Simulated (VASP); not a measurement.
# LuSe (Fm-3m) in VASP: further runs, part 2 of 2

VASP 6.6.1. Earlier steps stand in the parts before.

## Step 3: Relaxation of the atoms, PBEsol

This run uses another cell than the first one, of 21.89 Å³/atom.

INCAR reads:

```
SYSTEM = LuSe
  ALGO = Normal
  EDIFF = 1E-6
  EDIFFG = -0.01
  ENCUT = 520
  GGA = PS
  IBRION = 2
  ISIF = 2
  ISMEAR = -1
  LASPH = .True.
  LCHARG = .False.
  LREAL = .False.
  LWAVE = .False.
  NELM = 60
  NSW = 50
  PREC = Accurate
  SIGMA = 0.05
```

KPOINTS reads:

```
k-points
0
Gamma
  11 11 11
  0 0 0
```

POSCAR reads:

```
LuSe
1.0
    0.0000000000      2.7972694992      2.7972694992
    2.7972694992      0.0000000000      2.7972694992
    2.7972694992      2.7972694992      0.0000000000
Lu Se
1 1
Direct
    0.0000000000      0.0000000000      0.0000000000
    0.5000000000      0.5000000000      0.5000000000
```

Potentials or basis: VASP PAW PBE potentials, release 64 (Lu, Se).

Launch:

```sh
$ cat potpaw_PBE.64/Lu/POTCAR potpaw_PBE.64/Se/POTCAR > POTCAR
$ mpirun -np 1 vasp_std > vasp.out
```

OUTCAR:

```text
SYSTEM = LuSe
   EDIFF = 1E-6
   EDIFFG = -0.01
   ENCUT = 520
   GGA = PS
   IBRION = 2
   ISIF = 2
   ISMEAR = -1
   LASPH = .True.
   LREAL = .False.
   NELM = 60
   NSW = 50
   PREC = Accurate

 ion  position               nearest neighbor table
   1  0.000  0.000  0.000-   2 2.80   2 2.80   2 2.80   2 2.80   2 2.80   2 2.80
   2  0.500  0.500  0.500-   1 2.80   1 2.80   1 2.80   1 2.80   1 2.80   1 2.80

  LATTYP: Found a face centered cubic cell.
 ALAT       =     5.5945389984

  Lattice vectors:

 A1 = (   0.0000000000,   2.7972694992,   2.7972694992)
 A2 = (   2.7972694992,   0.0000000000,   2.7972694992)
 A3 = (   2.7972694992,   2.7972694992,   0.0000000000)

Analysis of symmetry for initial positions (statically):
=====================================================================
 Subroutine PRICEL returns:
 Original cell was already a primitive cell.

 Routine SETGRP: Setting up the symmetry group for a
 face centered cubic supercell.

 Subroutine GETGRP returns: Found 48 space group operations
 (whereof 48 operations were pure point group operations)
 out of a pool of 48 trial point group operations.

The static configuration has the point symmetry O_h .

Analysis of symmetry for dynamics (positions and initial velocities):
=====================================================================
 Subroutine PRICEL returns:
 Original cell was already a primitive cell.

 Routine SETGRP: Setting up the symmetry group for a
 face centered cubic supercell.

 Subroutine GETGRP returns: Found 48 space group operations
 (whereof 48 operations were pure point group operations)
 out of a pool of 48 trial point group operations.

The dynamic configuration has the point symmetry O_h .

 Subroutine INISYM returns: Found 48 space group operations
 (whereof 48 operations are pure point group operations),
 and found     1 'primitive' translations

----------------------------------------------------------------------------------------

                                     Primitive cell

  volume of cell :      43.7757

  direct lattice vectors                    reciprocal lattice vectors
     0.000000000  2.797269499  2.797269499    -0.178745738  0.178745738  0.178745738
     2.797269499  0.000000000  2.797269499     0.178745738 -0.178745738  0.178745738
     2.797269499  2.797269499  0.000000000     0.178745738  0.178745738 -0.178745738

  length of vectors
     3.955936463  3.955936463  3.955936463     0.309596699  0.309596699  0.309596699

  position of ions in fractional coordinates (direct lattice)
     0.000000000  0.000000000  0.000000000
     0.500000000  0.500000000  0.500000000

  ion indices of the primitive-cell ions
   primitive index   ion index
                 1           1
                 2           2

----------------------------------------------------------------------------------------

 KPOINTS: k-points

Automatic generation of k-mesh.
 Grid dimensions read from file:
 generate k-points for:   11   11   11

 Generating k-lattice:

  Cartesian coordinates                     Fractional coordinates (reciprocal lattice)
    -0.016249613  0.016249613  0.016249613     0.090909091  0.000000000  0.000000000
     0.016249613 -0.016249613  0.016249613     0.000000000  0.090909091  0.000000000
     0.016249613  0.016249613 -0.016249613     0.000000000  0.000000000  0.090909091

  Length of vectors
     0.028145154  0.028145154  0.028145154

  Shift w.r.t. Gamma in fractional coordinates (k-lattice)
     0.000000000  0.000000000  0.000000000

 Subroutine IBZKPT returns following result:
 ===========================================

 Found     56 irreducible k-points:

 Following reciprocal coordinates:
            Coordinates               Weight
  0.000000  0.000000  0.000000      1.000000
  0.090909  0.000000  0.000000      8.000000
  0.181818  0.000000  0.000000      8.000000
  0.272727  0.000000  0.000000      8.000000
  0.363636  0.000000  0.000000      8.000000
  0.454545  0.000000  0.000000      8.000000
[... 16 lines left out ...]
 -0.272727  0.181818  0.000000     24.000000
 -0.181818  0.181818  0.000000     12.000000
 [... further k-points ...]
   k-points           NKPTS =     56   k-points in BZ     NKDIM =     56   number of bands    NBANDS=     19
   number of dos      NEDOS =    301   number of ions     NIONS =      2
   total plane-waves  NPLWV =  27000
   dimension x,y,z NGX =    30 NGY =   30 NGZ =   30
   dimension x,y,z NGXF=    60 NGYF=   60 NGZF=   60
   ions per type =               1   1
   NGX,Y,Z   is equivalent  to a cutoff of  12.61, 12.61, 12.61 a.u.
   NGXF,Y,Z  is equivalent  to a cutoff of  25.21, 25.21, 25.21 a.u.
 SYSTEM =  LuSe
   PREC   = accura    normal or accurate (medium, high low for compatibility)
   ISTART =      0    job   : 0-new  1-cont  2-samecut
   ICHARG =      2    charge: 1-file 2-atom 10-const
   ISPIN  =      1    spin polarized calculation?
   LNONCOLLINEAR =      F non collinear calculations
   LSORBIT =      F    spin-orbit coupling
   LASPH  =      T    aspherical Exc in radial PAW
   ENCUT  =  520.0 eV  38.22 Ry    6.18 a.u.   7.36  7.36  7.36*2*pi/ulx,y,z
   NELM   =     60;   NELMIN=  2; NELMDL= -5     # of ELM steps
   EDIFF  = 0.1E-05   stopping-criterion for ELM
   LREAL  =      F    real-space projection
   EDIFFG = -.1E-01   stopping-criterion for IOM
   NSW    =     50    number of steps for IOM
   IBRION =      2    ionic relax: 0-MD 1-quasi-New 2-CG
   NFREE  =      1    steps in history (QN), initial steepest desc. (CG)
   ISIF   =      2    stress and relaxation
   ISYM   =      2    0-nonsym 1-usesym 2-fastsym
   POTIM  = 0.5000    time-step for ionic-motion
   TEBEG  =    0.0;   TEEND  =   0.0 temperature during run
   PSTRESS=    0.0 pullay stress
   NELECT =      31.0000    total number of electrons
   NUPDOWN=      -1.0000    fix difference up-down
   EMIN   =  10.00;   EMAX   =-10.00  energy-range for DOS
   EFERMI =   0.00;   METHOD = LEGACY
   ISMEAR =    -1;   SIGMA  =   0.05  broadening in eV -4-tet -1-fermi 0-gaus
   EFERMI_NEDOS =   21; number of points for ismear=-14 and -15
   IALGO  =     38    algorithm
   IMIX   =      4    mixing-type and parameters
     AMIX     =   0.40;   BMIX     =  1.00
     AMIX_MAG =   1.60;   BMIX_MAG =  1.00
  volume/ion in A,a.u.               =      21.89       147.71
  Fermi-wavevector in a.u.,A,eV,Ry     =   1.459210  2.757507 28.970795  2.129293
  Thomas-Fermi vector in A             =   2.575804
   LORBIT       =      0    0 simple, 1 ext, 2 COOP (PROOUT), +10 PAW based schemes
   GGA     = PS    functional components
   LHFCALC =     F    Hartree Fock is set to
   AEXX    =    0.0000 exact exchange contribution
   IVDW    =     0    specifies the selected vdW correction
   LEPSILON=     F    determine dielectric tensor
   LRPA    =     F    only Hartree local field effects (RPA)
 conjugate gradient relaxation of ions
 non-spin polarized calculation
  energy-cutoff  :      520.00
  volume of cell :       43.78
 maximum number of plane-waves:      1243
 NGX is ok and might be reduce to    30
   NGX = 15   NGY = 15   NGZ = 15

 number of electron      30.9999994 magnetization

 Free energy of the ion-electron system (eV)
  ---------------------------------------------------
  ext. energy  EPLUGINS =         0.00000000
  ---------------------------------------------------
  free energy    TOTEN  =       -12.02901235 eV

  energy without entropy =      -12.01997278  energy(sigma->0) =      -12.02449256

 E-fermi :   5.6439     XC(G=0): -11.1979

 val. band max:        5.6411873878   @ k =  -0.4545   0.3636   0.1818
 cond. band min:       5.6937187847   @ k =  -0.0909   0.0909   0.0000
 fundamental gap:      0.0525313969
 Fermi energy:         5.6438954894

 k-point     1 :       0.0000    0.0000    0.0000
  band No.  band energies     occupation
      1     -51.6832      2.00000
      2     -22.3476      2.00000
      3     -22.3476      2.00000
      4     -22.3476      2.00000
      5     -10.1463      2.00000
      6      -0.5604      2.00000
[... 11 lines left out ...]
     18       5.4448      1.96338
     19       5.8499      0.03194
[... 485 lines left out ...]
 k-point    24 :      -0.1818    0.1818    0.0000
  band No.  band energies     occupation
      1     -51.6800      2.00000
      2     -22.4490      2.00000
      3     -22.3840      2.00000
      4     -22.3524      2.00000
      5      -9.4210      2.00000
      6      -0.9189      2.00000
[... 11 lines left out ...]
     18       6.9754      0.00000
     19       7.6457      0.00000

 [... further k-points ...]

------------------------ aborting loop because EDIFF is reached ----------------------------------------

  FORCE on cell =-STRESS in cart. coord.  units (eV):
  Direction    XX          YY          ZZ          XY          YZ          ZX
  --------------------------------------------------------------------------------------
  -------------------------------------------------------------------------------------
  Total       -0.4594826     -0.4594826     -0.4594826      0.0000000      0.0000000      0.0000000
  in kB      -16.8169294    -16.8169294    -16.8169294      0.0000000      0.0000000      0.0000000
  external PRESSURE =     -16.8169294 kB  Pullay stress =       0.0000000 kB

 VOLUME and BASIS-vectors are now :
 -----------------------------------------------------------------------------
  energy-cutoff  :      520.00
  volume of cell :       43.78
      direct lattice vectors                 reciprocal lattice vectors
     0.000000000  2.797269499  2.797269499    -0.178745738  0.178745738  0.178745738
     2.797269499  0.000000000  2.797269499     0.178745738 -0.178745738  0.178745738
     2.797269499  2.797269499  0.000000000     0.178745738  0.178745738 -0.178745738

 POSITION                                       TOTAL-FORCE (eV/Angst)
 -----------------------------------------------------------------------------------
      0.00000      0.00000      0.00000         0.000000     -0.000000     -0.000000
      2.79727      2.79727      2.79727        -0.000000      0.000000      0.000000
 -----------------------------------------------------------------------------------
    total drift:                               -0.000000      0.000000      0.000000

  FREE ENERGIE OF THE ION-ELECTRON SYSTEM (eV)
  ---------------------------------------------------
  free  energy   TOTEN  =       -12.0290123482 eV

  energy  without entropy=      -12.0199727754  energy(sigma->0) =      -12.02449256

 reached required accuracy - stopping structural energy minimisation
```

OSZICAR:

```text
N       E                     dE             d eps       ncg     rms          rms(c)
DAV:   1     0.151682520166E+03    0.15168E+03   -0.12943E+04  2614   0.515E+03
DAV:   2     0.153596716497E+01   -0.15015E+03   -0.14534E+03  2239   0.466E+02
DAV:   3    -0.115486653575E+02   -0.13085E+02   -0.12707E+02  2397   0.101E+02
DAV:   4    -0.122029401656E+02   -0.65427E+00   -0.64794E+00  3428   0.191E+01
DAV:   5    -0.122221890560E+02   -0.19249E-01   -0.19128E-01  2762   0.288E+00    0.632E+00
DAV:   6    -0.120564782221E+02    0.16571E+00   -0.45966E-01  3658   0.322E+01    0.350E+00
DAV:   7    -0.120329809059E+02    0.23497E-01   -0.26464E-01  3578   0.565E+00    0.874E-01
DAV:   8    -0.120290675419E+02    0.39134E-02   -0.23435E-02  3397   0.375E+00    0.183E-01
DAV:   9    -0.120289597118E+02    0.10783E-03   -0.32359E-03  3313   0.802E-01    0.728E-02
DAV:  10    -0.120290097752E+02   -0.50063E-04   -0.24764E-04  2691   0.134E-01    0.142E-02
DAV:  11    -0.120290123282E+02   -0.25531E-05   -0.28773E-05  3663   0.407E-02    0.598E-03
DAV:  12    -0.120290123482E+02   -0.19971E-07   -0.67059E-07  1740   0.984E-03
   1 F= -.12029012E+02 E0= -.12024493E+02  d E =-.120290E+02
```

CONTCAR:

```text
LuSe
   1.00000000000000
     0.0000000000000000    2.7972694992000000    2.7972694992000000
     2.7972694992000000    0.0000000000000000    2.7972694992000000
     2.7972694992000000    2.7972694992000000    0.0000000000000000
  Lu              Se
     1     1
Direct
     0.0000000000000000    0.0000000000000000    0.0000000000000000
     0.5000000000000000    0.5000000000000000    0.5000000000000000

  0.00000000E+00  0.00000000E+00  0.00000000E+00
  0.00000000E+00  0.00000000E+00  0.00000000E+00
```

Wall time 45 s (1 thread of Intel Xeon Platinum 8259CL at 2.50GHz (Skylake/Cascade Lake), shared host); peak memory 0.21 GiB.

Results:

```
Free energy             : -12.0290 eV
Pressure after relaxing : -1.7 GPa
Band gap on the k mesh  : zero (an odd number of electrons rules out a gap without spin polarisation)
```

Final structure:
```yaml
crystal:
  lattice:
    - [0.00000, 2.79727, 2.79727]
    - [2.79727, 0.00000, 2.79727]
    - [2.79727, 2.79727, 0.00000]
  atoms:
    - { symbol: Lu, position: [0.00000, 0.00000, 0.00000] }
    - { symbol: Se, position: [0.50000, 0.50000, 0.50000] }
```

Caveat: the relaxation stopped at its first step, so nothing moved; the PAW data sets were made with another functional, which shifts forces and pressure a little; spin-orbit coupling is left out, which moves the levels of the heavy elements.
